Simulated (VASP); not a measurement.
## MgI2: a set of VASP runs

Several runs on MgI2, each with its own level, job or cell. The steps: reference run, total energy, forces and stress (vdW-DF2, through ASE), changed input, response to an electric field (optB86b-vdW), changed input, relaxing the atoms (PBEsol, atoms displaced, through ASE) and band structure (optB88-vdW, cell strained). The start is a cell from a database of measured crystal structures.

Method: PBE; plane waves and PAW (I, Mg), in the first sound run; inputs show where later runs differ, in VASP 6.6.1.

The database entry behind the starting cell has ideal inner coordinates that were not refined, so it need not match the best structure at ambient conditions.

### Step 1. The starting structure

The structure is trigonal, space group P-3m1 (No. 164). Conventional cell: a = 4.140 Å, b = 4.140 Å, c = 6.880 Å, α = 90.00°, β = 90.00°, γ = 120.00°. I has 3 Mg at 2.94 Å nearest. Mg has 6 I at 2.94 Å nearest. Farther neighbours and most contacts between anions are not listed.

As a file:

```cif
data_structure
_symmetry_space_group_name_H-M 'P 1'
_symmetry_Int_Tables_number 1
_cell_length_a 4.1400
_cell_length_b 4.1400
_cell_length_c 6.8800
_cell_angle_alpha 90.000
_cell_angle_beta 90.000
_cell_angle_gamma 120.000
_cell_volume 102.12
loop_
_atom_site_label
_atom_site_type_symbol
_atom_site_fract_x
_atom_site_fract_y
_atom_site_fract_z
_atom_site_occupancy
I1 I 0.66667 0.33333 0.75000 1
I2 I 0.33333 0.66667 0.25000 1
Mg3 Mg 0.00000 0.00000 0.00000 1
```

### Step 2. Reference run

A single point writes out density, ELF and potential. PBE, the usual starting point, adds the gradient of the density.

INCAR reads:

```
SYSTEM = MgI2
PREC = Accurate
ENCUT = 400
EDIFF = 1E-06
NELM = 100
ISMEAR = -1
SIGMA = 0.05
LREAL = .FALSE.
ALGO = Normal
GGA = PE
LORBIT = 11
LWAVE = .FALSE.
LCHARG = .TRUE.
ISIF = 2
LELF = .TRUE.
LVHAR = .TRUE.
```

POSCAR reads:

```
MgI2
1.0
    4.1400000000      0.0000000000      0.0000000000
   -2.0700000000      3.5853451717      0.0000000000
    0.0000000000      0.0000000000      6.8800000000
I Mg
2 1
Direct
    0.6666666667      0.3333333333      0.7500000000
    0.3333333333      0.6666666667      0.2500000000
    0.0000000000      0.0000000000      0.0000000000
```

KPOINTS reads:

```
Automatic mesh
0
Gamma
8 8 4
0 0 0
```

PAW data sets: I and Mg (PBE family, release 64).

Run with:

```console
$ mpirun -np 1 vasp_std
```

Log:

```text
[banner, memory and clock lines left out]
running    1 mpi-ranks, on    1 nodes
 distrk:  each k-point on    1 cores,    1 groups
 distr:  one band on    1 cores,    1 groups

 POSCAR found type information on POSCAR I Mg
 POSCAR found :  2 types and       3 ions
 LDA part: xc-table for (Slater+PW92), standard interpolation
 POSCAR, INCAR and KPOINTS ok, starting setup
 FFT: planning ... GRIDC
 FFT: planning ... GRID_SOFT
 FFT: planning ... GRID
 WAVECAR not read
 entering main loop
       N       E                     dE             d eps       ncg     rms          rms(c)
DAV:   1     0.699276190732E+02    0.69928E+02   -0.51229E+03   840   0.844E+02
DAV:   2    -0.251355477548E+01   -0.72441E+02   -0.67256E+02  1224   0.140E+02
DAV:   3    -0.774382508276E+01   -0.52303E+01   -0.51998E+01  1044   0.449E+01
DAV:   4    -0.784113214505E+01   -0.97307E-01   -0.97290E-01  1108   0.769E+00
DAV:   5    -0.784237118435E+01   -0.12390E-02   -0.12390E-02  1060   0.845E-01    0.402E+00
DAV:   6    -0.770777372375E+01    0.13460E+00   -0.15364E-01   896   0.219E+00    0.276E+00
DAV:   7    -0.768186308920E+01    0.25911E-01   -0.13874E-01   976   0.212E+00    0.749E-01
DAV:   8    -0.768015540203E+01    0.17077E-02   -0.91618E-03   924   0.599E-01    0.269E-01
DAV:   9    -0.768030454006E+01   -0.14914E-03   -0.11409E-03  1044   0.245E-01    0.104E-01
DAV:  10    -0.768029155882E+01    0.12981E-04   -0.30152E-05  1012   0.473E-02    0.484E-02
DAV:  11    -0.768029561338E+01   -0.40546E-05   -0.16205E-05   992   0.295E-02    0.291E-02
DAV:  12    -0.768029635222E+01   -0.73884E-06   -0.11764E-06   756   0.724E-03
   1 F= -.76802964E+01 E0= -.76802964E+01  d E =-.837906E-10
```

Wall time 30 s (1 MPI rank of AMD EPYC 7R43, shared host); peak memory 0.15 GiB.

The logs omit lines about the potential files and the build; timing stands in the text.

From OUTCAR (step 2):

```text
ion  position               nearest neighbor table
   1  0.667  0.333  0.750-   3 2.94   3 2.94   3 2.94
   2  0.333  0.667  0.250-   3 2.94   3 2.94   3 2.94
   3  0.000  0.000  0.000-   1 2.94   2 2.94   1 2.94   2 2.94   1 2.94   2 2.94

  LATTYP: Found a hexagonal cell.
 ALAT       =     4.1400000000
 C/A-ratio  =     1.6618357488

 Subroutine GETGRP returns: Found 12 space group operations
 (whereof 12 operations were pure point group operations)

The static configuration has the point symmetry D_3d.

 Found     35 irreducible k-points:

   k-points           NKPTS =     35   k-points in BZ     NKDIM =     35   number of bands    NBANDS=     12

   dimension x,y,z NGX =    28 NGY =   28 NGZ =   48
   dimension x,y,z NGXF=    56 NGYF=   56 NGZF=   96

   ENCUT  =  400.0 eV  29.40 Ry    5.42 a.u.   6.75  6.75 11.22*2*pi/ulx,y,z

   NELECT =      16.0000    total number of electrons

 k-points in reciprocal lattice and weights: Automatic mesh
   0.00000000  0.00000000  0.00000000       0.004
   0.12500000 -0.00000000  0.00000000       0.023
   0.25000000 -0.00000000  0.00000000       0.023
   0.37500000 -0.00000000  0.00000000       0.023
   0.50000000 -0.00000000  0.00000000       0.012
   0.12500000  0.12500000  0.00000000       0.023
   0.25000000  0.12500000  0.00000000       0.047
   0.37500000  0.12500000  0.00000000       0.047
   0.25000000  0.25000000  0.00000000       0.023
[...]
0.25000000  0.25000000  0.50000000       0.023
   0.37500000  0.25000000  0.50000000       0.023

 average (electrostatic) potential at core
       1 -92.2925       2 -92.2925       3 -38.8357

 E-fermi :   3.3984

 k-point     1 :       0.0000    0.0000    0.0000
  band No.  band energies     occupation
    ...
      4       1.9869      2.00000
      5       1.9869      2.00000
      6       2.3314      2.00000
      7       2.3518      2.00000
      8       2.3518      2.00000
      9       5.9769      0.00000
     10       7.2039      0.00000
     11       9.1436      0.00000
     12       9.1436      0.00000

 k-point     2 :       0.1250   -0.0000    0.0000
  band No.  band energies     occupation
    ...
      4       1.3645      2.00000
      5       1.7841      2.00000
      6       1.7946      2.00000
      7       2.2782      2.00000
      8       2.3223      2.00000
      9       6.5838      0.00000
     10       7.7510      0.00000
     11       8.5257      0.00000
     12       9.3535      0.00000

 k-point     3 :       0.2500   -0.0000    0.0000
  band No.  band energies     occupation
    ...
      4       0.2511      2.00000
      5       0.8335      2.00000
      6       1.4441      2.00000
      7       2.0822      2.00000
      8       2.1793      2.00000
      9       6.8390      0.00000
     10       7.7571      0.00000
     11       8.6203      0.00000
     12       9.4416      0.00000

  Total        0.4911229      0.4911229      0.1354055     -0.0000000     -0.0000000     -0.0000000
  in kB        7.7051482      7.7051482      2.1243557     -0.0000000     -0.0000000     -0.0000000
  external PRESSURE =       5.8448840 kB  Pullay stress =       0.0000000 kB

  energy-cutoff  :      400.00
  volume of cell :      102.12
      direct lattice vectors                 reciprocal lattice vectors
     4.140000000  0.000000000  0.000000000     0.241545894  0.139456587  0.000000000
    -2.070000000  3.585345172  0.000000000     0.000000000  0.278913174  0.000000000
     0.000000000  0.000000000  6.880000000     0.000000000  0.000000000  0.145348837

 POSITION                                       TOTAL-FORCE (eV/Angst)
 -----------------------------------------------------------------------------------
      2.07000      1.19512      5.16000        -0.000000     -0.000000      0.254301
     -0.00000      2.39023      1.72000         0.000000      0.000000     -0.254301
      0.00000      0.00000      0.00000         0.000000      0.000000      0.000000
 -----------------------------------------------------------------------------------
    total drift:                                0.000000     -0.000000     -0.000000

  FREE ENERGIE OF THE ION-ELECTRON SYSTEM (eV)
  ---------------------------------------------------
  free  energy   TOTEN  =        -7.6802963522 eV

  energy  without entropy=       -7.6802963521  energy(sigma->0) =       -7.68029635

 total charge
# of ion       s       p       d       tot
------------------------------------------
    1        1.507   2.817   0.013   4.337
    2        1.507   2.817   0.013   4.337
    3        0.138   0.108   0.027   0.272
--------------------------------------------------
tot          3.152   5.742   0.052   8.946

[... 3 further parts left out ...]
```

The gap is read on the k-mesh alone, so it is an upper bound where the band edges lie off the mesh.

Numbers from this step:

```
SCF cycles                     : 12
electrons                      : 16
bands                          : 12
irreducible k-points           : 35
symmetry operations            : 12
free energy (TOTEN)            : -7.680 eV
Fermi energy                   : 3.398 eV
pressure                       : 0.5845 GPa
metallic                       : no
valence top at k               : 0, 0, 0
conduction bottom at k         : 0.5, 0, 0.5
least direct gap at k          : 0, 0, 0
gap on the k-mesh              : 3.474 eV
least direct gap on the k-mesh : 3.625 eV
```

Force by atom:

```csv
atom,x (eV/Å),y (eV/Å),z (eV/Å),size
I1,0.000,0.000,0.254,0.254
I2,0.000,0.000,-0.254,0.254
Mg3,0.000,0.000,0.000,0.000
```

Electrostatic potential energy in the ac plane at fractional y = 0.000, with atoms of Mg within 0.2 Å of it. With pseudopotentials it is smooth inside the atoms' cores, unlike the true potential.

Values in eV, 23 rows by 14 columns, each cell a mean:
```
-21 -21 -17  -8  -1   2   3   3   3   1  -3 -10 -20 -21
-20 -19 -11  -5   0   2   3   3   2   1  -2  -6 -15 -20
-11  -9  -4  -1   1   2   1   1   2   1   0  -2  -6 -10
 -3  -2  -1   1   1   1   0  -1   0   1   1   1  -1  -3
  1   1   2   2   1   0  -2  -2  -1   0   2   2   2   1
  3   3   3   3   1  -1  -2  -3  -2   0   2   3   3   3
  4   4   4   3   2   0  -2  -2  -1   1   3   3   4   4
  4   4   4   4   3   2   0   0   1   2   3   4   4   4
  5   5   5   4   4   3   3   2   3   3   4   4   5   5
  5   5   5   5   4   4   4   4   4   4   5   5   5   5
  5   5   5   5   5   5   4   4   4   5   5   5   5   5
  5   5   5   5   5   5   5   4   5   5   5   5   5   5
  5   5   5   5   5   4   4   4   4   4   5   5   5   5
  5   5   5   4   4   4   3   3   3   4   4   5   5   5
  5   5   4   4   3   2   1   1   2   3   4   4   5   5
  4   4   4   3   2   0  -1  -1  -1   1   3   4   4   4
  3   3   3   3   1  -1  -2  -3  -2   0   2   3   4   4
  2   2   2   2   1  -1  -2  -2  -2   0   2   2   2   2
 -1  -1   1   1   1   0  -1  -1  -1   1   1   1   0  -1
 -8  -7  -3  -1   1   1   1   1   1   1   1  -1  -4  -7
-18 -15  -8  -3   0   2   2   2   2   1  -1  -4 -11 -16
-21 -21 -15  -7  -1   2   3   3   3   1  -3  -9 -19 -21
-21 -21 -18  -9  -1   1   3   3   3   1  -4 -11 -21 -21
```
Columns run along a (4.1 Å; values clipped at the 3rd and 97th percentile), rows up along c (6.9 Å). Atoms in or near the plane, at fractional coordinates: Mg at (0.00, 0.00).

ELF in the ac plane at fractional y = 0.000, with atoms of Mg within 0.2 Å of it. It is the smooth field of the valence electrons, not physical close to the nuclei.

Ten even steps from '0' (0.00) to '9' (0.83), each cell a mean:
```
00122222222100
00245544554310
01357788876521
11468999987531
11368999997521
01258999997410
00248999997410
00137899986300
00025678764100
00002344331000
00000000000000
00000000000000
00001222211000
00014567653100
00136899875200
00247999986310
00258999997410
01368999997521
11368999997521
11467888887531
00356666665420
00123322233200
00011111111100
```
Columns run along a (4.1 Å), rows up along c (6.9 Å). Atoms in or near the plane, at fractional coordinates: Mg at (0.00, 0.00).

Valence density in the ac plane at fractional y = 0.000, with atoms of Mg within 0.2 Å of it. It is the smooth field of the valence electrons, not physical close to the nuclei.

Ten even steps from '_' (0.01 e/Å³) to '@' (0.35 e/Å³), each cell a mean:
```
____....::::::::::::::..____
____..::::::------::::::..__
....::::--==++++====--::....
....::--==++####**++==--::..
....::--++##@@@@%%**==--....
......--++##@@@@%%**==::....
____..::==**%%%%##++--::..__
______..--==++**++==::..____
______....::------::..______
________............________
____________....____________
____________________________
__________..........________
________..::::--::::..______
______..::--++++==--::..____
____..::--++##%%**++--....__
__....::++##@@@@%%**==::..__
....::--++##@@@@%%**==::....
....::--++**%%%%##**==--::..
....::--====++++++==--::::..
__....::------------::::....
____....::::::::::::::....__
____....................____
```
Columns run along a (4.1 Å), rows up along c (6.9 Å). Atoms in or near the plane, at fractional coordinates: Mg at (0.00, 0.00).

The pressure is 0.58 GPa and the largest force 0.254 eV/Å, so the cell is not at a minimum at these settings.

(Part 1 of 4 ends here.)

[Lines on the potential files, build, host, timing and source positions are cut from VASP's logs without a mark.]

[Logs are printed without paths, hosts, clocks, repeated set-up lines and the standing remarks that a program may print on its own settings, such as how far it seeks lower states.]

[Hosts, paths, dates, database ids (printed as entryN), source tags and the programs' standing remarks are cut or masked in the printed files.]

[A measured line is paired with the nearest computed mode of its activity, which favours agreement.]

[In band tables of VASP the shares of atoms and orbitals are scaled to a sum of 1 inside the atoms' spheres.]
